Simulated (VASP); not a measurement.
# AgB: a set of VASP runs

How do the results for AgB move with the method? The steps: relaxation of the start cell, second relaxation, reference run, volume scan with r2SCAN + D4, fit for r2SCAN + D4 and full relaxation (PBE + rVV10 + U + SOC, through ASE). The cell is invented: other elements were put on sites of a known structure type. It may not be a known or stable phase.

Main program and level: VASP 6.6.1; PBE; plane waves and PAW (Ag, B), in the first sound run; inputs show where later runs differ.

The database entry behind the starting cell differs from later determinations by our own check (about 0.35 % long), so it need not match the best structure at ambient conditions.

## 1. Starting point

Before any relaxation, the start is as follows. Symmetry: Pm-3m, No. 221, cubic system. The conventional cell has a = 3.006 Å, b = 3.006 Å, c = 3.006 Å, α = 90.00°, β = 90.00°, γ = 90.00°. Nearest to Ag lie 8 B at 2.60 Å. Nearest to B lie 8 Ag at 2.60 Å. Farther neighbours are not listed.

## 2. Relaxation of the start cell

The start need not lie at this functional's minimum. ISIF = 3 frees volume, shape and positions, and EDIFFG sets the threshold on forces and stress at which the search stops. PBE, the usual starting point, adds the gradient of the density.

Input file INCAR:

```
SYSTEM = AgB
PREC = Accurate
ENCUT = 420
EDIFF = 1E-06
NELM = 100
ISMEAR = -1
SIGMA = 0.05
LREAL = .FALSE.
ALGO = Normal
GGA = PE
LORBIT = 11
LWAVE = .FALSE.
LCHARG = .FALSE.
IBRION = 2
NSW = 60
ISIF = 3
EDIFFG = -0.01
```

Input file POSCAR:

```
AgB
1.0
    3.0059776000      0.0000000000      0.0000000000
    0.0000000000      3.0059776000      0.0000000000
    0.0000000000      0.0000000000      3.0059776000
Ag B
1 1
Direct
    0.0000000000      0.0000000000      0.0000000000
    0.5000000000      0.5000000000      0.5000000000
```

Input file KPOINTS:

```
Automatic mesh
0
Gamma
7 7 7
0 0 0
```

PAW data sets: Ag and B (PBE family, release 64).

The run is started by

```
> mpirun -np 1 vasp_std
```

The program printed:

```text
[banner, memory and clock lines left out]
running    1 mpi-ranks, on    1 nodes
 distrk:  each k-point on    1 cores,    1 groups
 distr:  one band on    1 cores,    1 groups

 POSCAR found type information on POSCAR AgB
 POSCAR found :  2 types and       2 ions
 LDA part: xc-table for (Slater+PW92), standard interpolation
 POSCAR, INCAR and KPOINTS ok, starting setup
 FFT: planning ... GRIDC
 FFT: planning ... GRID_SOFT
 FFT: planning ... GRID
 WAVECAR not read
 entering main loop
       N       E                     dE             d eps       ncg     rms          rms(c)
DAV:   1     0.449194022068E+02    0.44919E+02   -0.61091E+03   480   0.975E+02
DAV:   2    -0.662021374871E+01   -0.51540E+02   -0.48394E+02   464   0.197E+02
DAV:   3    -0.751185147930E+01   -0.89164E+00   -0.87675E+00   476   0.263E+01
DAV:   4    -0.751491861172E+01   -0.30671E-02   -0.30662E-02   497   0.169E+00
DAV:   5    -0.751493897725E+01   -0.20366E-04   -0.20365E-04   499   0.139E-01    0.811E+00
DAV:   6    -0.672017754514E+01    0.79476E+00   -0.83102E+00   474   0.318E+01    0.786E+00
DAV:   7    -0.660452898439E+01    0.11565E+00   -0.49410E-01   449   0.892E+00    0.366E+00
DAV:   8    -0.659586497847E+01    0.86640E-02   -0.50873E-02   461   0.247E+00    0.557E-01
DAV:   9    -0.659304218572E+01    0.28228E-02   -0.96312E-03   488   0.120E+00    0.823E-02
DAV:  10    -0.659298063764E+01    0.61548E-04   -0.85420E-04   485   0.269E-01    0.232E-02
DAV:  11    -0.659298111642E+01   -0.47878E-06   -0.37532E-05   509   0.684E-02    0.167E-02
DAV:  12    -0.659297860187E+01    0.25146E-05   -0.37948E-06   488   0.150E-02    0.423E-03
DAV:  13    -0.659297812254E+01    0.47932E-06   -0.14906E-06   253   0.140E-02
   1 F= -.65929781E+01 E0= -.65892764E+01  d E =-.659298E+01
 curvature:   0.00 expect dE= 0.000E+00 dE for cont linesearch  0.000E+00
 trial: gam= 0.00000 g(F)=  0.000E+00 g(S)=  0.207E+00 ort = 0.000E+00 (trialstep = 0.100E+01)
 search vector abs. value=  0.207E+00
 bond charge predicted
       N       E                     dE             d eps       ncg     rms          rms(c)
DAV:   1    -0.972911443799E+01   -0.31361E+01   -0.42303E+01   467   0.805E+01    0.120E+01
DAV:   2    -0.715774067656E+01    0.25714E+01   -0.24659E+01   443   0.565E+01    0.609E+00
DAV:   3    -0.673575180825E+01    0.42199E+00   -0.11839E+00   443   0.144E+01    0.164E+00
DAV:   4    -0.667787737834E+01    0.57874E-01   -0.24654E-01   449   0.400E+00    0.512E-01
DAV:   5    -0.667415963009E+01    0.37177E-02   -0.21789E-02   470   0.193E+00    0.270E-01
DAV:   6    -0.667456111650E+01   -0.40149E-03   -0.16287E-03   470   0.372E-01    0.545E-02
DAV:   7    -0.667451694247E+01    0.44174E-04   -0.23173E-04   461   0.158E-01    0.195E-02
DAV:   8    -0.667452011732E+01   -0.31748E-05   -0.12586E-05   482   0.358E-02    0.326E-03
DAV:   9    -0.667451972506E+01    0.39226E-06   -0.13037E-06   250   0.142E-02
   2 F= -.66745197E+01 E0= -.66711976E+01  d E =-.815416E-01
 trial-energy change:   -0.081542  1 .order   -0.077442   -0.207118    0.052234
 step:   0.8130(harm=  0.7986)  dis= 0.00000  next Energy=    -6.679376 (dE=-0.864E-01)
 bond charge predicted
       N       E                     dE             d eps       ncg     rms          rms(c)
DAV:   1    -0.677740907536E+01   -0.10289E+00   -0.14739E+00   467   0.158E+01    0.217E+00
DAV:   2    -0.668466623438E+01    0.92743E-01   -0.45719E-01   446   0.884E+00    0.112E+00
DAV:   3    -0.668073251663E+01    0.39337E-02   -0.82733E-03   440   0.109E+00    0.581E-01
DAV:   4    -0.667935529271E+01    0.13772E-02   -0.38413E-03   446   0.439E-01    0.874E-02
DAV:   5    -0.667930197952E+01    0.53313E-04   -0.93082E-05   458   0.848E-02    0.788E-02
DAV:   6    -0.667928314068E+01    0.18839E-04   -0.83623E-05   473   0.846E-02    0.420E-03
DAV:   7    -0.667928333643E+01   -0.19575E-06   -0.11200E-06   306   0.115E-02
   3 F= -.66792833E+01 E0= -.66751724E+01  d E =-.863052E-01
 curvature:  -0.40 expect dE=-0.228E-05 dE for cont linesearch -0.228E-05
 trial: gam=-0.00524 g(F)=  0.133E-65 g(S)=  0.574E-05 ort = 0.109E-02 (trialstep = 0.963E+00)
 search vector abs. value=  0.259E-09
 reached required accuracy - stopping structural energy minimisation
```

Run time: 21 s. Hardware: 1 MPI rank of AMD EPYC 7R43, shared host; peak memory 0.09 GiB.

Lines that name or quote the potential files are left out of all logs, and their timing lines are given in words.

OUTCAR, selected parts (step 2):

```text
ion  position               nearest neighbor table
   1  0.000  0.000  0.000-   2 2.60   2 2.60   2 2.60   2 2.60   2 2.60   2 2.60   2 2.60   2 2.60

  LATTYP: Found a simple cubic cell.
 ALAT       =     3.0059776000

 Subroutine GETGRP returns: Found 48 space group operations
 (whereof 48 operations were pure point group operations)

The static configuration has the point symmetry O_h .

 Found     20 irreducible k-points:

   k-points           NKPTS =     20   k-points in BZ     NKDIM =     20   number of bands    NBANDS=     11

   dimension x,y,z NGX =    20 NGY =   20 NGZ =   20
   dimension x,y,z NGXF=    40 NGYF=   40 NGZF=   40

   ENCUT  =  420.0 eV  30.87 Ry    5.56 a.u.   5.02  5.02  5.02*2*pi/ulx,y,z

   NELECT =      14.0000    total number of electrons

 k-points in reciprocal lattice and weights: Automatic mesh
   0.00000000  0.00000000  0.00000000       0.003
   0.14285714  0.00000000  0.00000000       0.017
   0.28571429  0.00000000  0.00000000       0.017
   0.42857143  0.00000000  0.00000000       0.017
   0.14285714  0.14285714  0.00000000       0.035
   0.28571429  0.14285714  0.00000000       0.070
   0.42857143  0.14285714  0.00000000       0.070
   0.28571429  0.28571429  0.00000000       0.035
   0.42857143  0.28571429  0.00000000       0.070
[...]
0.42857143  0.42857143  0.28571429       0.070
   0.42857143  0.42857143  0.42857143       0.023

 average (electrostatic) potential at core
       1 -71.6490       2 -25.8787

 E-fermi :   8.4526

 k-point     1 :       0.0000    0.0000    0.0000
  band No.  band energies     occupation
    ...
      2       1.8786      2.00000
      3       1.8786      2.00000
      4       4.0478      2.00000
      5       4.0478      2.00000
      6       4.0478      2.00000
      7      10.4645      0.00000
      8      10.4645      0.00000
      9      10.4645      0.00000
     10      16.8295      0.00000
     11      20.7767      0.00000

 k-point     2 :       0.1429    0.0000    0.0000
  band No.  band energies     occupation
    ...
      2       1.9351      2.00000
      3       2.0065      2.00000
      4       3.7977      2.00000
      5       3.7977      2.00000
      6       4.0651      2.00000
      7       9.1935      0.00000
      8      10.9596      0.00000
      9      10.9596      0.00000
     10      17.3451      0.00000
     11      20.5297      0.00000

 k-point     3 :       0.2857    0.0000    0.0000
  band No.  band energies     occupation
    ...
      3       2.1047      2.00000
      4       3.3141      2.00000
      5       3.3141      2.00000
      6       4.1043      2.00000
      7       7.1265      2.00000
      8      12.1120      0.00000
      9      12.1120      0.00000
     10      17.9600      0.00000
     11      19.9579      0.00000

  Total       -0.0089044     -0.0089044     -0.0089044     -0.0000000      0.0000000     -0.0000000
  in kB       -0.5811875     -0.5811875     -0.5811875     -0.0000000      0.0000000     -0.0000000
  external PRESSURE =      -0.5811875 kB  Pullay stress =       0.0000000 kB

  energy-cutoff  :      420.00
  volume of cell :       24.55
      direct lattice vectors                 reciprocal lattice vectors
     2.906245763  0.000000000 -0.000000000     0.344086523 -0.000000000 -0.000000000
     0.000000000  2.906245763 -0.000000000    -0.000000000  0.344086523 -0.000000000
     0.000000000  0.000000000  2.906245763     0.000000000  0.000000000  0.344086523

 POSITION                                       TOTAL-FORCE (eV/Angst)
 -----------------------------------------------------------------------------------
      0.00000      0.00000      0.00000        -0.000000     -0.000000      0.000000
      1.45312      1.45312      1.45312         0.000000      0.000000      0.000000
 -----------------------------------------------------------------------------------
    total drift:                               -0.000000      0.000000     -0.000000

  FREE ENERGIE OF THE ION-ELECTRON SYSTEM (eV)
  ---------------------------------------------------
  free  energy   TOTEN  =        -6.6792833364 eV

  energy  without entropy=       -6.6710615575  energy(sigma->0) =       -6.67517245

 reached required accuracy - stopping structural energy minimisation

 total charge
# of ion       s       p       d       tot
------------------------------------------
    1        0.414   0.454   9.088   9.957
    2        0.730   0.759   0.000   1.489
--------------------------------------------------
tot          1.144   1.214   9.088  11.446

[... 3 further parts left out ...]
```

The k-mesh is coarse for a metal. After so large a change of volume the plane waves of the start cell no longer fit, so the final stress carries a basis-set error. The run keeps the 48 symmetry operations of its start, so it cannot find a distortion of lower symmetry.

Step by step:

```tsv
step	energy less that of the first step (eV)	largest force (eV/Å)	pressure (GPa)	volume (Å³)
1	0.0000	0.0000	-9.98	27.16
2	-0.0815	0.0000	2.85	23.97
3	-0.0863	0.0000	-0.06	24.55
```

```tsv
conventional cell, symmetrised	before	after	change
a (Å)	3.006	2.906	-3.3 %
b (Å)	3.006	2.906	-3.3 %
c (Å)	3.006	2.906	-3.3 %
volume (Å³/atom)	13.58	12.27	-9.6 %
```

The relaxed structure:

```
Ag B
1.0
     2.90625    0.00000    0.00000
     0.00000    2.90625    0.00000
     0.00000    0.00000    2.90625
Ag B
1 1
Direct
  0.00000 0.00000 0.00000
  0.50000 0.50000 0.50000
```

This step gave:

```
electrons                       : 14
bands                           : 11
irreducible k-points            : 20
symmetry operations             : 48
free energy (TOTEN)             : -6.679 eV
energy at zero smearing         : -6.675 eV
Fermi energy                    : 8.453 eV
pressure                        : -0.05812 GPa
metallic                        : yes
SCF cycles over all ionic steps : 29
```

It ends with forces that vanish by symmetry and a pressure of -0.06 GPa.

## 3. Second relaxation

A relaxation keeps the plane waves of the cell it began with, so it is repeated from the new cell, on a basis made for it. The mesh changes with the cell too.

INCAR is that of step 2.

Input file POSCAR:

```
AgB
1.0
    2.9062457629      0.0000000000      0.0000000000
    0.0000000000      2.9062457629      0.0000000000
    0.0000000000      0.0000000000      2.9062457629
Ag B
1 1
Direct
    0.0000000000      0.0000000000      0.0000000000
    0.5000000000      0.5000000000      0.5000000000
```

Input file KPOINTS:

```
Automatic mesh
0
Gamma
8 8 8
0 0 0
```

The run is started by

```
> mpirun -np 1 vasp_std
```

The program printed:

```text
[... set-up lines as in an earlier step ...]
 entering main loop
       N       E                     dE             d eps       ncg     rms          rms(c)
DAV:   1     0.493364083038E+02    0.49336E+02   -0.63078E+03   810   0.100E+03
DAV:   2    -0.682325680069E+01   -0.56160E+02   -0.52817E+02   836   0.206E+02
DAV:   3    -0.782206669786E+01   -0.99881E+00   -0.98984E+00   892   0.283E+01
DAV:   4    -0.782541329125E+01   -0.33466E-02   -0.33459E-02   848   0.179E+00
DAV:   5    -0.782543172926E+01   -0.18438E-04   -0.18438E-04   893   0.137E-01    0.101E+01
DAV:   6    -0.677422940889E+01    0.10512E+01   -0.94392E+00   807   0.346E+01    0.891E+00
DAV:   7    -0.665831405906E+01    0.11592E+00   -0.54557E-01   785   0.939E+00    0.416E+00
DAV:   8    -0.664665404740E+01    0.11660E-01   -0.30045E-02   821   0.182E+00    0.693E-01
DAV:   9    -0.664439050032E+01    0.22635E-02   -0.66061E-03   833   0.101E+00    0.837E-02
DAV:  10    -0.664437940302E+01    0.11097E-04   -0.41879E-04   863   0.180E-01    0.351E-02
DAV:  11    -0.664437829693E+01    0.11061E-05   -0.15813E-05   860   0.464E-02    0.170E-02
DAV:  12    -0.664437642880E+01    0.18681E-05   -0.24944E-06   836   0.123E-02    0.310E-03
DAV:  13    -0.664437623448E+01    0.19431E-06   -0.38192E-07   430   0.684E-03
   1 F= -.66443762E+01 E0= -.66397616E+01  d E =-.664438E+01
 curvature:   0.00 expect dE= 0.000E+00 dE for cont linesearch  0.000E+00
 trial: gam= 0.00000 g(F)=  0.000E+00 g(S)=  0.222E-02 ort = 0.000E+00 (trialstep = 0.100E+01)
 search vector abs. value=  0.222E-02
 bond charge predicted
       N       E                     dE             d eps       ncg     rms          rms(c)
DAV:   1    -0.667363580646E+01   -0.29259E-01   -0.42612E-01   809   0.835E+00    0.113E+00
DAV:   2    -0.664712658708E+01    0.26509E-01   -0.15507E-01   785   0.495E+00    0.596E-01
DAV:   3    -0.664547381611E+01    0.16528E-02   -0.43775E-03   782   0.808E-01    0.266E-01
DAV:   4    -0.664506537193E+01    0.40844E-03   -0.12112E-03   781   0.246E-01    0.463E-02
DAV:   5    -0.664506645550E+01   -0.10836E-05   -0.14256E-05   828   0.339E-02    0.460E-02
DAV:   6    -0.664506383998E+01    0.26155E-05   -0.86436E-07   460   0.107E-02    0.489E-02
DAV:   7    -0.664502168642E+01    0.42154E-04   -0.64330E-04   828   0.229E-01    0.544E-01
DAV:   8    -0.664504899282E+01   -0.27306E-04   -0.17288E-04   822   0.136E-01    0.193E-01
DAV:   9    -0.664505312992E+01   -0.41371E-05   -0.15519E-05   860   0.404E-02    0.904E-02
DAV:  10    -0.664505347693E+01   -0.34701E-06   -0.25876E-06   802   0.156E-02
   2 F= -.66450535E+01 E0= -.66408698E+01  d E =-.677242E-03
 trial-energy change:   -0.000677  1 .order   -0.000696   -0.002221    0.000829
 step:   0.7208(harm=  0.7282)  dis= 0.00000  next Energy=    -6.645170 (dE=-0.793E-03)
 bond charge predicted
       N       E                     dE             d eps       ncg     rms          rms(c)
DAV:   1    -0.664739810597E+01   -0.23450E-02   -0.33519E-02   812   0.235E+00    0.320E-01
DAV:   2    -0.664534939403E+01    0.20487E-02   -0.11530E-02   785   0.136E+00    0.171E-01
DAV:   3    -0.664522493115E+01    0.12446E-03   -0.30458E-04   776   0.211E-01    0.798E-02
DAV:   4    -0.664518635291E+01    0.38578E-04   -0.92161E-05   778   0.691E-02    0.132E-02
DAV:   5    -0.664518629438E+01    0.58529E-07   -0.10697E-06   716   0.927E-03
   3 F= -.66451863E+01 E0= -.66408970E+01  d E =-.810060E-03
 curvature:  -0.36 expect dE=-0.107E-05 dE for cont linesearch -0.107E-05
 trial: gam= 0.00000 g(F)=  0.118E-66 g(S)=  0.295E-05 ort =-0.809E-04 (trialstep = 0.944E+00)
 search vector abs. value=  0.295E-05
 reached required accuracy - stopping structural energy minimisation
```

It took 31 s on 1 MPI rank; peak memory 0.09 GiB.

OUTCAR, selected parts (step 3):

```text
  LATTYP: Found a simple cubic cell.
 ALAT       =     2.9062457629

The static configuration has the point symmetry O_h .

 Found     35 irreducible k-points:

   k-points           NKPTS =     35   k-points in BZ     NKDIM =     35   number of bands    NBANDS=     11

   ENCUT  =  420.0 eV  30.87 Ry    5.56 a.u.   4.86  4.86  4.86*2*pi/ulx,y,z

   NELECT =      14.0000    total number of electrons

 E-fermi :   8.6762

 k-point     1 :       0.0000    0.0000    0.0000
  band No.  band energies     occupation
    ...
      2       1.9048      2.00000
      3       1.9048      2.00000
      4       4.1001      2.00000
      5       4.1001      2.00000
      6       4.1001      2.00000
      7      10.6030      0.00000
      8      10.6030      0.00000
      9      10.6030      0.00000
     10      17.0750      0.00000
     11      20.9505      0.00000

 k-point     2 :       0.1250    0.0000    0.0000
  band No.  band energies     occupation
    ...
      2       1.9492      2.00000
      3       2.0090      2.00000
      4       3.9015      2.00000
      5       3.9015      2.00000
      6       4.1136      2.00000
      7       9.5807      0.00000
      8      10.9921      0.00000
      9      10.9921      0.00000
     10      17.4993      0.00000
     11      20.7528      0.00000

  Total        0.0063846      0.0063846      0.0063846      0.0000000      0.0000000     -0.0000000
  in kB        0.4205521      0.4205521      0.4205521      0.0000000      0.0000000     -0.0000000
  external PRESSURE =       0.4205521 kB  Pullay stress =       0.0000000 kB

  energy-cutoff  :      420.00
  volume of cell :       24.32
      direct lattice vectors                 reciprocal lattice vectors
     2.897394040  0.000000000  0.000000000     0.345137729 -0.000000000  0.000000000
     0.000000000  2.897394040  0.000000000    -0.000000000  0.345137729  0.000000000
    -0.000000000 -0.000000000  2.897394040    -0.000000000 -0.000000000  0.345137729

 POSITION                                       TOTAL-FORCE (eV/Angst)
 -----------------------------------------------------------------------------------
      0.00000      0.00000      0.00000         0.000000      0.000000      0.000000
      1.44870      1.44870      1.44870        -0.000000     -0.000000      0.000000
 -----------------------------------------------------------------------------------
    total drift:                               -0.000000      0.000000     -0.000000

  FREE ENERGIE OF THE ION-ELECTRON SYSTEM (eV)
  ---------------------------------------------------
  free  energy   TOTEN  =        -6.6451862944 eV

  energy  without entropy=       -6.6366077565  energy(sigma->0) =       -6.64089703

 total charge
# of ion       s       p       d       tot
------------------------------------------
    1        0.421   0.466   9.076   9.963
    2        0.723   0.773   0.000   1.496
--------------------------------------------------
tot          1.144   1.239   9.076  11.459

[... 3 parts as in an earlier step ...]

[... 7 further parts left out ...]
```

Step by step:

```tsv
step	energy less that of the first step (eV)	largest force (eV/Å)	pressure (GPa)	volume (Å³)
1	0.0000	0.0000	-1.14	24.55
2	-0.0007	0.0000	0.43	24.24
3	-0.0008	0.0000	0.04	24.32
```

```tsv
conventional cell, symmetrised	before	after	change
a (Å)	2.906	2.897	-0.3 %
b (Å)	2.906	2.897	-0.3 %
c (Å)	2.906	2.897	-0.3 %
volume (Å³/atom)	12.27	12.16	-0.9 %
```

The relaxed structure:

```
Ag B
1.0
     2.89739    0.00000    0.00000
     0.00000    2.89739    0.00000
     0.00000    0.00000    2.89739
Ag B
1 1
Cartesian
  0.0000 0.0000 0.0000
  1.4487 1.4487 1.4487
```

Numbers from this step:

```yaml
irreducible_k_points: 35
free_energy_toten: -6.645 eV
energy_at_zero_smearing: -6.641 eV
fermi_energy: 8.676 eV
pressure: 0.04206 GPa
scf_cycles_over_all_ionic_steps: 28
```

It ends with forces that vanish by symmetry and a pressure of 0.04 GPa.

[end of part 1 of 4]

[Lines on the potential files, build, host, timing and source positions are cut from VASP's logs without a mark.]

[Logs are printed without paths, hosts, clocks, repeated set-up lines and the standing remarks that a program may print on its own settings, such as how far it seeks lower states.]

[Hosts, paths, dates, database ids (printed as entryN), source tags and the programs' standing remarks are cut or masked in the printed files.]

[A measured line is paired with the nearest computed mode of its activity, which favours agreement.]

[In band tables of VASP the shares of atoms and orbitals are scaled to a sum of 1 inside the atoms' spheres.]
